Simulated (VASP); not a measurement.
# LaSi2Os2 (I4/mmm) in VASP: single point with r2SCAN

Aim: the single point of LaSi2Os2 with r2SCAN.

Program: VASP 6.6.1. These are calculated values, not measurements. Logs are shortened: lines on timing, memory, paths and dates and some standing lists are left out, and cuts for length are marked.

### Step 1. The cell of the first run

Symmetry: I4/mmm, No. 139, tetragonal system. The conventional cell has a = 4.184 Å, b = 4.184 Å, c = 10.024 Å, α = 90.00°, β = 90.00°, γ = 90.00°. Within 3.1 Å of Os (site symmetry -4m2) lie 4 Si at 2.38 Å and 4 Os at 2.96 Å. Si (site symmetry 4mm) has 4 Os at 2.38 Å and 1 Si at 2.73 Å within 3.1 Å. La (site symmetry 4/mmm) has 10 Si at 3.26 to 3.65 Å and 8 Os at 3.26 Å and 4 La at 4.18 Å within 4.3 Å.

### Step 2. Single point, r2SCAN

The input, POSCAR:

```
LaSi2Os2
1.0
    0.0000000000      4.1841590000     -0.0000002087
    4.1841590000      0.0000000000     -0.0000002087
    2.0920792500      2.0920792500     -5.0120732087
Os Si La
2 2 1
Direct
    0.7500000000      0.2500000000      0.5000000000
    0.2500000000      0.7500000000      0.5000000000
    0.3639057715      0.3639057715      0.2721884570
    0.6360942285      0.6360942285      0.7278115430
    0.0000000000      0.0000000000      0.0000000000
```

The input, INCAR.step1:

```
PREC = Accurate
ENCUT = 620
ISMEAR = 0
SIGMA = 0.0408
LREAL = F
LASPH = T
NELM = 200
NBANDS = 34
GGA = PE
ALGO = Normal
EDIFF = 1E-5
LWAVE = T
LCHARG = F
GGA_COMPAT = F
LMAXMIX = 6
```

The input, INCAR.step2:

```
PREC = Accurate
ENCUT = 620
EDIFF = 1E-6
ISMEAR = 0
SIGMA = 0.0408
LREAL = F
LASPH = T
NELM = 200
ALGO = Normal
ISIF = 2
LWAVE = F
LCHARG = F
METAGGA = R2SCAN
LMIXTAU = T
NBANDS = 34
ISTART = 1
GGA_COMPAT = F
LMAXMIX = 6
```

The input, KPOINTS:

```
regular mesh
0
Gamma
  6 6 6
```

Potentials or basis: VASP PAW PBE potentials, release 64 (Os_sv_GW, Si, La).

The run is started by

```console
$ cat potpaw_PBE.64/Os_sv_GW/POTCAR potpaw_PBE.64/Si/POTCAR potpaw_PBE.64/La/POTCAR > POTCAR
$ cp INCAR.step1 INCAR
$ mpirun -np 1 vasp_std > vasp.out
$ cp INCAR.step2 INCAR
$ mpirun -np 1 vasp_std > vasp.out
```

OUTCAR:

```text
PREC = Accurate
   ENCUT = 620
   EDIFF = 1E-6
   ISMEAR = 0
   LREAL = F
   LASPH = T
   NELM = 200
   ISIF = 2
   METAGGA = R2SCAN
   ISTART = 1

 ion  position               nearest neighbor table
   1  0.750  0.250  0.500-   3 2.38   4 2.38   3 2.38   4 2.38   2 2.96   2 2.96   2 2.96   2 2.96
                             5 3.26   5 3.26   5 3.26   5 3.26
   2  0.250  0.750  0.500-   3 2.38   4 2.38   3 2.38   4 2.38   1 2.96   1 2.96   1 2.96   1 2.96
                             5 3.26   5 3.26   5 3.26   5 3.26
   3  0.364  0.364  0.272-   1 2.38   2 2.38   2 2.38   1 2.38   4 2.73   5 3.26   5 3.26   5 3.26
                             5 3.26
   4  0.636  0.636  0.728-   1 2.38   2 2.38   2 2.38   1 2.38   3 2.73   5 3.26   5 3.26   5 3.26
                             5 3.26
   5  0.000  0.000  0.000-   3 3.26   4 3.26   4 3.26   4 3.26   3 3.26   3 3.26   4 3.26   3 3.26
                             2 3.26   1 3.26   2 3.26   1 3.26   1 3.26   2 3.26   2 3.26   1 3.26

  LATTYP: Found a body centered tetragonal cell.
 ALAT       =     4.1841590000
 C/A-ratio  =     2.3957373513

  Lattice vectors:

 A1 = (  -2.0920792500,   2.0920797500,   5.0120730000)
 A2 = (   2.0920797500,  -2.0920792500,   5.0120730000)
 A3 = (   2.0920792500,   2.0920792500,  -5.0120732087)

Analysis of symmetry for initial positions (statically):
=====================================================================
 Subroutine PRICEL returns:
 Original cell was already a primitive cell.

 Routine SETGRP: Setting up the symmetry group for a
 body centered tetragonal supercell.

 Subroutine GETGRP returns: Found 16 space group operations
 (whereof 16 operations were pure point group operations)
 out of a pool of 16 trial point group operations.

The static configuration has the point symmetry D_4h.

Analysis of symmetry for dynamics (positions and initial velocities):
=====================================================================
 Subroutine PRICEL returns:
 Original cell was already a primitive cell.

 Routine SETGRP: Setting up the symmetry group for a
 body centered tetragonal supercell.

 Subroutine GETGRP returns: Found 16 space group operations
 (whereof 16 operations were pure point group operations)
 out of a pool of 16 trial point group operations.

The dynamic configuration has the point symmetry D_4h.

 Subroutine INISYM returns: Found 16 space group operations
 (whereof 16 operations are pure point group operations),
[... 97 lines left out ...]
   LNONCOLLINEAR =      F non collinear calculations
   LSORBIT =      F    spin-orbit coupling
   LASPH  =      T    aspherical Exc in radial PAW
   ENCUT  =  620.0 eV  45.57 Ry    6.75 a.u.   8.49  8.49 11.82*2*pi/ulx,y,z
   NELM   =    200;   NELMIN=  2; NELMDL=  0     # of ELM steps
   EDIFF  = 0.1E-05   stopping-criterion for ELM
   LREAL  =      F    real-space projection
   EDIFFG = 0.1E-04   stopping-criterion for IOM
   NSW    =      0    number of steps for IOM
   IBRION =     -1    ionic relax: 0-MD 1-quasi-New 2-CG
   NFREE  =      0    steps in history (QN), initial steepest desc. (CG)
   ISIF   =      2    stress and relaxation
   ISYM   =      2    0-nonsym 1-usesym 2-fastsym
   POTIM  = 0.5000    time-step for ionic-motion
   TEBEG  =    0.0;   TEEND  =   0.0 temperature during run
   PSTRESS=    0.0 pullay stress
   NELECT =      51.0000    total number of electrons
   NUPDOWN=      -1.0000    fix difference up-down
   EMIN   =  10.00;   EMAX   =-10.00  energy-range for DOS
   EFERMI =   0.00;   METHOD = LEGACY
   ISMEAR =     0;   SIGMA  =   0.04  broadening in eV -4-tet -1-fermi 0-gaus
   EFERMI_NEDOS =   21; number of points for ismear=-14 and -15
   IALGO  =     38    algorithm
   IMIX   =      4    mixing-type and parameters
     AMIX     =   0.40;   BMIX     =  1.00
     AMIX_MAG =   1.60;   BMIX_MAG =  1.00
  volume/ion in A,a.u.               =      17.55       118.43
  Fermi-wavevector in a.u.,A,eV,Ry     =   1.366219  2.581779 25.396012  1.866554
  Thomas-Fermi vector in A             =   2.492379
   LORBIT       =      0    0 simple, 1 ext, 2 COOP (PROOUT), +10 PAW based schemes
   METAGGA = R2SCAN    functional components
   LHFCALC =     F    Hartree Fock is set to
   AEXX    =    0.0000 exact exchange contribution
   IVDW    =     0    specifies the selected vdW correction
   LEPSILON=     F    determine dielectric tensor
   LRPA    =     F    only Hartree local field effects (RPA)
 non-spin polarized calculation
 Gauss-broadening in eV      SIGMA  =   0.04
  energy-cutoff  :      620.00
  volume of cell :       87.75
 maximum number of plane-waves:      3094
 NGX is ok and might be reduce to    36
   NGX = 17   NGY = 17   NGZ = 23

 number of electron      51.0000000 magnetization

 Free energy of the ion-electron system (eV)
  ---------------------------------------------------
  ext. energy  EPLUGINS =         0.00000000
  ---------------------------------------------------
  free energy    TOTEN  =      -159.26694184 eV

  energy without entropy =     -159.26474633  energy(sigma->0) =     -159.26584408

 E-fermi :  10.4482     XC(G=0): -12.7514

 val. band max:       10.3841531974   @ k =   0.5000   0.3333   0.0000
 cond. band min:      10.4590198398   @ k =   0.1667   0.1667   0.0000
 fundamental gap:      0.0748666424
 Fermi energy:        10.4481827410

 k-point     1 :       0.0000    0.0000    0.0000
  band No.  band energies     occupation
      1     -76.9814      2.00000
      2     -76.9580      2.00000
      3     -35.9948      2.00000
      4     -35.9948      2.00000
      5     -35.7550      2.00000
      6     -35.7550      2.00000
[... 877 lines left out ...]
     33      13.6698      0.00000
     34      13.8040      0.00000

 [... further k-points ...]
[... 5 lines left out ...]
  --------------------------------------------------------------------------------------
  -------------------------------------------------------------------------------------
  Total        2.1738357      2.1738357      0.8605296      0.0000000     -0.0000001     -0.0000001
  in kB       39.6920522     39.6920522     15.7124040      0.0000000     -0.0000012     -0.0000012
  external PRESSURE =      31.6988361 kB  Pullay stress =       0.0000000 kB

 VOLUME and BASIS-vectors are now :
 -----------------------------------------------------------------------------
  energy-cutoff  :      620.00
  volume of cell :       87.75
      direct lattice vectors                 reciprocal lattice vectors
     0.000000000  4.184159000 -0.000000209     0.000000005  0.238996659  0.099759110
     4.184159000  0.000000000 -0.000000209     0.238996659  0.000000005  0.099759110
     2.092079250  2.092079250 -5.012073209    -0.000000010 -0.000000010 -0.199518243

 POSITION                                       TOTAL-FORCE (eV/Angst)
 -----------------------------------------------------------------------------------
      2.09208      4.18416     -2.50604        -0.000000     -0.000000     -0.000000
      4.18416      2.09208     -2.50604        -0.000000     -0.000000     -0.000000
      2.09208      2.09208     -1.36423         0.000000      0.000000      0.008938
      4.18416      4.18416     -3.64785        -0.000000     -0.000000     -0.008938
      0.00000      0.00000      0.00000         0.000000      0.000000     -0.000000
 -----------------------------------------------------------------------------------
    total drift:                                0.000000      0.000000      0.000000

  FREE ENERGIE OF THE ION-ELECTRON SYSTEM (eV)
  ---------------------------------------------------
  free  energy   TOTEN  =      -159.2669418372 eV

  energy  without entropy=     -159.2647463268  energy(sigma->0) =     -159.26584408
```

OUTCAR.step1:

```text
PREC = Accurate
   ENCUT = 620
   ISMEAR = 0
   LREAL = F
[... 1127 lines left out ...]
      4.18416      2.09208     -2.50604        -0.000000     -0.000000      0.000000
      2.09208      2.09208     -1.36423         0.000000      0.000000      0.418564
      4.18416      4.18416     -3.64785        -0.000000     -0.000000     -0.418564
      0.00000      0.00000      0.00000         0.000000      0.000000      0.000000
 -----------------------------------------------------------------------------------
    total drift:                               -0.000000      0.000000      0.000000

  FREE ENERGIE OF THE ION-ELECTRON SYSTEM (eV)
  ---------------------------------------------------
  free  energy   TOTEN  =       -43.8664074650 eV

  energy  without entropy=      -43.8636628872  energy(sigma->0) =      -43.86503518
```

It took 4.1 min on 1 thread of Intel Xeon 6975P-C (Granite Rapids), shared host; peak memory 0.35 GiB.

What came out:

* Free energy: -159.2669 eV
* Pressure: 3.2 GPa
* Largest force: 0.009 eV/Å
* Band gap on the k mesh: zero (an odd number of electrons rules out a gap without spin polarisation)

Forces on the atoms (eV/Å):
```
Os   0.000  0.000  0.000
Os   0.000  0.000  0.000
Si   0.000  0.000  0.009
Si   0.000  0.000 -0.009
La   0.000  0.000  0.000
```

Levels at points of the mesh, in eV from the Fermi level:
| k point | band 21 | band 22 | band 23 | band 24 | band 25 | band 26 | band 27 | band 28 | band 29 | band 30 |
| --- | --- | --- | --- | --- | --- | --- | --- | --- | --- | --- |
| (0.00, 0.00, 0.00) | -2.11 | -1.54 | -0.67 | -0.47 | -0.47 | -0.43 | 0.24 | 2.31 | 2.31 | 2.43 |
| (0.50, 0.00, 0.00) | -2.66 | -2.13 | -2.10 | -1.82 | -1.12 | -0.50 | 1.13 | 2.17 | 3.01 | 3.06 |
| (0.50, 0.50, 0.00) | -2.49 | -2.40 | -1.94 | -1.04 | -0.59 | -0.52 | 0.02 | 2.55 | 2.62 | 2.67 |
| (0.00, 0.00, 0.50) | -2.55 | -2.55 | 0.15 | 0.65 | 0.65 | 0.96 | 2.43 | 2.66 | 2.96 | 2.96 |

Caveat: the cell stands under pressure; the PAW data sets were made with another functional, which shifts forces and pressure a little; spin-orbit coupling is left out, which moves the levels of the heavy elements.

The gap in the log of VASP goes by the Fermi energy; the results here count the filled bands.